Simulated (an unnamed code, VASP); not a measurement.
# Cross-check of MgCdS2 between VASP and the unnamed code, part 2 of 2

One calculation is typed for both programs; each brings its own data sets. How far apart do they land? The cell is taken from a series of runs on this material, whose earlier steps may have relaxed, scaled, displaced or heated it; both programs get it as it stands.

VASP 6.6.1 and the unnamed code.

So far: The structure; the unnamed code: relaxation of cell and atoms, PBEsol; VASP: relaxation of cell and atoms, PBEsol.

### 3. VASP: relaxation of cell and atoms, PBEsol (continued)

Level of this step: VASP Kohn-Sham DFT of a periodic cell, PBEsol, VASP PAW PBE potentials, recommended; plane waves and PAW (Mg, Cd, S) (VASP).

Numbers of over 12 decimals in the logs are rounded to 6 here.

From OUTCAR (step 3):

```text
 ion  position               nearest neighbor table
   1  0.500  0.500  0.500-   3 2.65   3 2.65   3 2.65   3 2.65   4 2.66   4 2.66
   2  0.000  0.000  0.000-   4 2.65   4 2.65   4 2.65   4 2.65   3 2.66   3 2.66
   3  0.000  0.000  0.500-   1 2.65   1 2.65   1 2.65   1 2.65   2 2.66   2 2.66
   4  0.500  0.500  0.000-   2 2.65   2 2.65   2 2.65   2 2.65   1 2.66   1 2.66

----------------------------------------------------------------------------------------

  volume of cell :      74.8405

  direct lattice vectors                    reciprocal lattice vectors
     3.753454074  0.000000000  0.000000000     0.266421270  0.000000000  0.000000000
     0.000000000  3.753454074  0.000000000     0.000000000  0.266421270  0.000000000
     0.000000000  0.000000000  5.312203991     0.000000000  0.000000000  0.188245783

 Following reciprocal coordinates:
            Coordinates               Weight
  0.000000  0.000000  0.000000      1.000000
  0.100000  0.000000  0.000000      4.000000
  0.200000  0.000000  0.000000      4.000000
  0.300000  0.000000  0.000000      4.000000
  0.400000  0.000000  0.000000      4.000000
  0.500000  0.000000  0.000000      2.000000
  0.100000  0.100000  0.000000      4.000000
  0.200000  0.100000  0.000000      8.000000
  0.300000  0.100000  0.000000      8.000000
  0.400000  0.100000  0.000000      8.000000
  0.500000  0.100000  0.000000      4.000000
  0.200000  0.200000  0.000000      4.000000
  0.300000  0.200000  0.000000      8.000000
  0.400000  0.200000  0.000000      8.000000
  0.500000  0.200000  0.000000      4.000000
  0.300000  0.300000  0.000000      4.000000
  0.400000  0.300000  0.000000      8.000000
  0.500000  0.300000  0.000000      4.000000
  0.400000  0.400000  0.000000      4.000000
  0.500000  0.400000  0.000000      4.000000
[...]
8      -0.1599      2.00000
      9       0.0736      2.00000
     10       0.5835      2.00000
     11       1.0259      2.00000
     12       2.0874      2.00000
     13       2.3057      2.00000
     14       7.2769      0.00000
     15       7.9659      0.00000
     16       9.6308      0.00000
     17      10.2675      0.00000

 k-point    14 :       0.4000    0.2000    0.0000
  band No.  band energies     occupation
      1      -8.5407      2.00000
      2      -8.1640      2.00000
      3      -4.2552      2.00000
      4      -4.0724      2.00000
      5      -4.0215      2.00000
      6      -3.9338      2.00000
      7      -3.6508      2.00000
      8      -0.4932      2.00000
      9      -0.0310      2.00000
     10       0.5317      2.00000
     11       1.4290      2.00000
     12       1.6729      2.00000
     13       2.3323      2.00000
     14       6.8228      0.00000
     15       7.8589      0.00000
     16       9.5553      0.00000
     17      10.2357      0.00000

 k-point    15 :       0.5000    0.2000    0.0000
  band No.  band energies     occupation
      1      -8.3306      2.00000
      2      -8.2941      2.00000
      3      -4.1756      2.00000
      4      -4.0877      2.00000
      5      -4.0741      2.00000
      6      -3.9301      2.00000
      7      -3.6999      2.00000
      8      -0.4983      2.00000
      9      -0.3605      2.00000
     10       0.8769      2.00000
     11       1.3405      2.00000
     12       1.6394      2.00000
     13       2.3123      2.00000
     14       6.6170      0.00000
     15       7.7340      0.00000
     16       9.7449      0.00000
     17       9.8860      0.00000

 k-point    16 :       0.3000    0.3000    0.0000
  band No.  band energies     occupation
      1      -8.6294      2.00000
      2      -8.1115      2.00000
      3      -4.2037      2.00000
      4      -4.0235      2.00000
      5      -3.9773      2.00000
      6      -3.9437      2.00000
      7      -3.4950      2.00000
      8      -0.2871      2.00000
      9       0.3030      2.00000
     10       0.3932      2.00000
     11       0.7465      2.00000
     12       1.8868      2.00000
     13       1.9115      2.00000
     14       6.3360      0.00000
     15       7.5245      0.00000
     16       9.1599      0.00000
     17      10.2664      0.00000

 [... further k-points ...]

------------------------ aborting loop because EDIFF is reached ----------------------------------------

  FORCE on cell =-STRESS in cart. coord.  units (eV):
  Direction    XX          YY          ZZ          XY          YZ          ZX
  --------------------------------------------------------------------------------------
  augment    -2.71447    -2.71447    -2.72331    -0.00000     0.00000     0.00000
  -------------------------------------------------------------------------------------
  Total        0.0002409      0.0002409      0.0029354      0.0000000      0.0000000      0.0000000
  in kB        0.0051431      0.0051431      0.0626757      0.0000000      0.0000000      0.0000000
  external PRESSURE =       0.0243206 kB  Pullay stress =       0.0000000 kB

 VOLUME and BASIS-vectors are now :
 -----------------------------------------------------------------------------
  energy-cutoff  :      600.00
  volume of cell :       75.04
      direct lattice vectors                 reciprocal lattice vectors
     3.756721695  0.000000000 -0.000000000     0.266189535  0.000000000  0.000000000
     0.000000000  3.756721695  0.000000000     0.000000000  0.266189535  0.000000000
    -0.000000000  0.000000000  5.316981296     0.000000000  0.000000000  0.188076644

 POSITION                                       TOTAL-FORCE (eV/Angst)
 -----------------------------------------------------------------------------------
      1.87836      1.87836      2.65849         0.000000      0.000000      0.000000
      0.00000      0.00000      0.00000         0.000000      0.000000      0.000000
     -0.00000      0.00000      2.65849         0.000000      0.000000      0.000000
      1.87836      1.87836     -0.00000        -0.000000      0.000000      0.000000
 -----------------------------------------------------------------------------------
    total drift:                                0.000000      0.000000      0.000000

  FREE ENERGIE OF THE ION-ELECTRON SYSTEM (eV)
  ---------------------------------------------------
  free  energy   TOTEN  =       -15.6268969573 eV

  energy  without entropy=      -15.6268969573  energy(sigma->0) =      -15.62689696

 reached required accuracy - stopping structural energy minimisation

[... 8 further parts left out ...]
```

CONTCAR:

```
MgCdS2
   1.00000000000000
     3.7567216952825602    0.0000000000000000   -0.0000000000000000
     0.0000000000000000    3.7567216952825602    0.0000000000000000
    -0.0000000000000000    0.0000000000000000    5.3169812956816624
  Mg              Cd              S
     1     1     2
Direct
     0.5000000000000000    0.5000000000000000    0.5000000000000000
     0.0000000000000000    0.0000000000000000    0.0000000000000000
     0.0000000000000000    0.0000000000000000    0.5000000000000000
     0.5000000000000000    0.5000000000000000    0.0000000000000000
```

### 4. Side by side

Known differences besides the potentials themselves: the data sets hold 42 valence electrons in the unnamed code (on its default PAW (the set named soft_2) files) and 26 in VASP; the cutoff is 420 eV in the unnamed code and 600 eV in VASP; the unnamed code makes its cores anew for this functional, VASP keeps those of its PBE data sets; the unnamed code adds a Pulay correction to the stress that steers its cell, VASP none. Total energies have different zeros and are not compared.

The two programs side by side:

| quantity | unnamed code | VASP | difference |
| --- | --- | --- | --- |
| volume (Å³) | 74.84 | 75.04 | -0.26 % |
| edge a after relaxation, in the typed setting (Å) | 3.753 | 3.757 | -0.09 % |
| edge c after relaxation, in the typed setting (Å) | 5.313 | 5.317 | -0.08 % |

### 5. What came out

* difference in volume (relaxation of cell and atoms, PBEsol): -0.26 %

What this shows: The difference in volume is -0.26 % (relaxation of cell and atoms, PBEsol), within the 1.2 % picked in this series as the mark of a large difference, as far as the stopping tolerances let one tell. The data sets hold unlike numbers of valence electrons (42 in the unnamed code and 26 in VASP), so part of the differences may come from the potentials. How closely two codes agree says nothing of how well the functional describes the real material.

Run times and hardware (cell relaxation, PBEsol, MgCdS2, 4 atoms, k-mesh 10×10×8), on shared hosts:

| program | cutoff | hardware | wall time |
| --- | --- | --- | --- |
| VASP | 600 eV | 1 MPI rank of an x86-64 processor (model not recorded) | not given |
| unnamed code | 420 eV | 2 threads of Arm Neoverse V2 | 13 s |

[Lines on the potential files, build, host, timing and source positions are cut from VASP's logs without a mark.]

[Logs are printed without paths, hosts, clocks, repeated set-up lines and the standing remarks that a program may print on its own settings, such as how far it seeks lower states.]

[Hosts, paths, dates, database ids (printed as entryN), source tags and the programs' standing remarks are cut or masked in the printed files.]

[VASP runs that did not converge can be left out without a line of their own.]
